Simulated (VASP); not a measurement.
# ZrAsRu (P-62m) in VASP: a series of runs, part 2 of 2

VASP 6.6.1.

## 4. Single point, r2SCAN

This run uses another cell than the first one, of 16.76 Å³/atom.

The input, POSCAR:

```
ZrAsRu
1.0
    6.6451050622      0.0000000000      0.0000000000
   -3.3225525311      5.7548298186      0.0000000000
    0.0000000000      0.0000000000      3.9448648093
Zr As Ru
3 3 3
Direct
    0.4180600000      0.4180600000      0.5000000000
    0.5819400000      0.0000000000      0.5000000000
    0.0000000000      0.5819400000      0.5000000000
    0.0000000000      0.0000000000      0.5000000000
    0.6666666667      0.3333333333      0.0000000000
    0.3333333333      0.6666666667      0.0000000000
    0.0000000000      0.2437340000      0.0000000000
    0.2437340000      0.0000000000      0.0000000000
    0.7562660000      0.7562660000      0.0000000000
```

The input, INCAR.step1:

```
SYSTEM = ZrAsRu
PREC = Accurate ; ENCUT = 520
ISMEAR = -1 ; SIGMA = 0.15
LREAL = .FALSE. ; LASPH = .TRUE.
NELM = 80 ; NBANDS = 56
GGA = PE ; ALGO = Normal
EDIFF = 1E-4 ; LWAVE = .TRUE.
LCHARG = .FALSE.
```

The input, INCAR.step2:

```
SYSTEM = ZrAsRu
PREC = Accurate ; ENCUT = 520
EDIFF = 1E-6 ; ISMEAR = -1
SIGMA = 0.15 ; LREAL = .FALSE.
LASPH = .TRUE. ; NELM = 80
ALGO = Normal ; ISIF = 2
LWAVE = .FALSE. ; LCHARG = .FALSE.
METAGGA = R2SCAN ; LMIXTAU = .TRUE.
NBANDS = 56 ; ISTART = 1
```

The input, KPOINTS:

```
regular mesh
0
G
  5 5 7
  0 0 0
```

Potentials or basis: VASP PAW PBE potentials, release 64 (Zr_sv, As, Ru_pv).

Command:

```bash
$ cat potpaw_PBE.64/Zr_sv/POTCAR potpaw_PBE.64/As/POTCAR potpaw_PBE.64/Ru_pv/POTCAR > POTCAR
$ cp INCAR.step1 INCAR
$ mpirun -np 1 vasp_std > vasp.out
$ cp INCAR.step2 INCAR
$ mpirun -np 1 vasp_std > vasp.out
```

OUTCAR:

```text
SYSTEM = ZrAsRu
   PREC = Accurate
   ENCUT = 520
   EDIFF = 1E-6
   ISMEAR = -1
   LREAL = .FALSE.
   LASPH = .TRUE.
   NELM = 80
   ISIF = 2
   METAGGA = R2SCAN
   ISTART = 1

 ion  position               nearest neighbor table
   1  0.418  0.418  0.500-   4 2.78   5 2.80   5 2.80   6 2.80   6 2.80   9 2.99   9 2.99   7 3.12
                             7 3.12   8 3.12   8 3.12   3 3.45   3 3.45   2 3.45   2 3.45
   2  0.582  0.000  0.500-   4 2.78   5 2.80   5 2.80   6 2.80   6 2.80   8 2.99   8 2.99   7 3.12
                             7 3.12   9 3.12   9 3.12   1 3.45   3 3.45   1 3.45   3 3.45
   3  0.000  0.582  0.500-   4 2.78   6 2.80   6 2.80   5 2.80   5 2.80   7 2.99   7 2.99   9 3.12
                             9 3.12   8 3.12   8 3.12   1 3.45   1 3.45   2 3.45   2 3.45
[... 1402 lines left out ...]

 VOLUME and BASIS-vectors are now :
 -----------------------------------------------------------------------------
  energy-cutoff  :      520.00
  volume of cell :      150.86
      direct lattice vectors                 reciprocal lattice vectors
     6.645105062  0.000000000  0.000000000     0.150486710  0.086883542  0.000000000
    -3.322552531  5.754829819  0.000000000     0.000000000  0.173767085  0.000000000
     0.000000000  0.000000000  3.944864809     0.000000000  0.000000000  0.253494112

 POSITION                                       TOTAL-FORCE (eV/Angst)
 -----------------------------------------------------------------------------------
      1.38903      2.40586      1.97243        -0.024196     -0.041910      0.000000
      3.86705      0.00000      1.97243         0.048393      0.000000     -0.000000
     -1.93353      3.34897      1.97243        -0.024196      0.041910      0.000000
      0.00000      0.00000      1.97243         0.000000      0.000000      0.000000
      3.32255      1.91828      0.00000         0.000000      0.000000      0.000000
     -0.00000      3.83655      0.00000         0.000000      0.000000      0.000000
     -0.80982      1.40265      0.00000        -0.035228      0.061016      0.000000
      1.61964      0.00000      0.00000         0.070455      0.000000      0.000000
      2.51273      4.35218      0.00000        -0.035228     -0.061016      0.000000
 -----------------------------------------------------------------------------------
    total drift:                                0.000002      0.000002     -0.000000

  FREE ENERGIE OF THE ION-ELECTRON SYSTEM (eV)
  ---------------------------------------------------
  free  energy   TOTEN  =      -197.3557716582 eV

  energy  without entropy=     -197.0006700660  energy(sigma->0) =     -197.17822086
```

OUTCAR.step1:

```text
SYSTEM = ZrAsRu
   PREC = Accurate
   ENCUT = 520
   ISMEAR = -1
   LREAL = .FALSE.
   LASPH = .TRUE.
[... 1431 lines left out ...]
     -0.80982      1.40265      0.00000        -0.018873      0.032690     -0.000000
      1.61964      0.00000      0.00000         0.037747      0.000000     -0.000000
      2.51273      4.35218      0.00000        -0.018873     -0.032690      0.000000
 -----------------------------------------------------------------------------------
    total drift:                                0.000001      0.000001     -0.000000

  FREE ENERGIE OF THE ION-ELECTRON SYSTEM (eV)
  ---------------------------------------------------
  free  energy   TOTEN  =       -75.1628060991 eV

  energy  without entropy=      -74.7762163742  energy(sigma->0) =      -74.96951124
```

Wall time 8.3 min (1 thread of Intel Xeon Platinum 8559C (Emerald Rapids), shared host); peak memory 0.38 GiB.

Results:

| Item | Value |
| --- | --- |
| Free energy | -197.3558 eV |
| Pressure | -3.6 GPa |
| Largest force | 0.070 eV/Å |
| Band gap on the k mesh | zero (an odd number of electrons rules out a gap without spin polarisation) |

Forces in eV/Å, atoms in the order of the input:
```
Zr  -0.024 -0.042  0.000
Zr   0.048  0.000  0.000
Zr  -0.024  0.042  0.000
As   0.000  0.000  0.000
As   0.000  0.000  0.000
As   0.000  0.000  0.000
Ru  -0.035  0.061  0.000
Ru   0.070  0.000  0.000
Ru  -0.035 -0.061  0.000
```

Stress tensor (GPa, compression positive):
```
-3.68  0.00  0.00
 0.00 -3.68  0.00
 0.00  0.00 -3.59
```

Caveat: the cell stands under tension; the PAW data sets were made with another functional, which shifts forces and pressure a little.

## 5. Single point, r2SCAN

This run uses another cell than the first one, of 17.09 Å³/atom.

POSCAR, as its differences from that of step 4:

```diff
@@ -2,5 +2,5 @@
 1.0
-    6.6451050622      0.0000000000      0.0000000000
-   -3.3225525311      5.7548298186      0.0000000000
-    0.0000000000      0.0000000000      3.9448648093
+    6.6882563041      0.0000000000      0.0000000000
+   -3.3441281521      5.7921998905      0.0000000000
+    0.0000000000      0.0000000000      3.9704815324
 Zr As Ru
```

The input, INCAR.step1:

```
SYSTEM = ZrAsRu
PREC = Accurate
ENCUT = 520
ISMEAR = -1
SIGMA = 0.15
LREAL = .FALSE.
LASPH = .TRUE.
NELM = 80
NBANDS = 56
GGA = PE
ALGO = Normal
EDIFF = 1E-4
LWAVE = .TRUE.
LCHARG = .FALSE.
```

The input, INCAR.step2:

```
SYSTEM = ZrAsRu
PREC = Accurate
ENCUT = 520
EDIFF = 1E-7
ISMEAR = -1
SIGMA = 0.15
LREAL = .FALSE.
LASPH = .TRUE.
NELM = 80
ALGO = Normal
ISIF = 2
LWAVE = .FALSE.
LCHARG = .FALSE.
METAGGA = R2SCAN
LMIXTAU = .TRUE.
NBANDS = 56
ISTART = 1
```

The input, KPOINTS:

```
Automatic mesh
0
G
  5 5 7
  0 0 0
```

Command:

```bash
$ cat potpaw_PBE.64/Zr_sv/POTCAR potpaw_PBE.64/As/POTCAR potpaw_PBE.64/Ru_pv/POTCAR > POTCAR
$ cp INCAR.step1 INCAR
$ mpirun -np 1 vasp_std > vasp.out
$ cp INCAR.step2 INCAR
$ mpirun -np 1 vasp_std > vasp.out
```

Wall time 7.7 min (1 thread of Intel Xeon Platinum 8559C (Emerald Rapids), shared host); peak memory 0.38 GiB.

The run converged. Its results:

```
Free energy            : -197.2571 eV
Pressure               : -7.1 GPa
Largest force          : 0.062 eV/Å
Band gap on the k mesh : zero (an odd number of electrons rules out a gap without spin polarisation)
```

Forces in eV/Å, atoms in the order of the input:
```
Zr  -0.031 -0.053  0.000
Zr   0.062  0.000  0.000
Zr  -0.031  0.053  0.000
As   0.000  0.000  0.000
As   0.000  0.000  0.000
As   0.000  0.000  0.000
Ru  -0.023  0.040  0.000
Ru   0.047  0.000  0.000
Ru  -0.023 -0.040  0.000
```

Stress tensor (GPa, compression positive):
```
-7.10  0.00  0.00
 0.00 -7.10  0.00
 0.00  0.00 -6.96
```

Levels at points of the mesh, in eV from the Fermi level:
| k point | band 45 | band 46 | band 47 | band 48 | band 49 | band 50 |
| --- | --- | --- | --- | --- | --- | --- |
| (0.00, 0.00, 0.00) | -0.09 | -0.09 | -0.08 | 0.42 | 0.65 | 0.84 |

Caveat: the cell stands under tension; the PAW data sets were made with another functional, which shifts forces and pressure a little.

## 6. Summary

```csv
cell,gap on the mesh (eV),pressure (GPa),largest force (eV/Å)
"a = 6.731, b = 6.731, c = 3.996 Å, angles 90.0, 90.0, 120.0°, 9 atoms",none,-10.1,0.07
"a = 6.601, b = 6.601, c = 3.919 Å, angles 90.0, 90.0, 120.0°, 9 atoms",none,0.2,0.10
"a = 6.645, b = 6.645, c = 3.945 Å, angles 90.0, 90.0, 120.0°, 9 atoms",none,-3.6,0.07
"a = 6.688, b = 6.688, c = 3.970 Å, angles 90.0, 90.0, 120.0°, 9 atoms",none,-7.1,0.06
```

Alike in all rows: task single point; level r2SCAN; potentials or basis VASP PAW PBE potentials, release 64 (Zr_sv, As, Ru_pv); no spin polarisation; k mesh 5 × 5 × 7; cutoff (eV) 520; smearing fermi-dirac 0.15 eV.

Caveats: the PAW data sets were made with another functional, which shifts forces and pressure a little; the cell stands under tension (at least some runs).

Absolute energies hang on the potentials; compare differences alone.
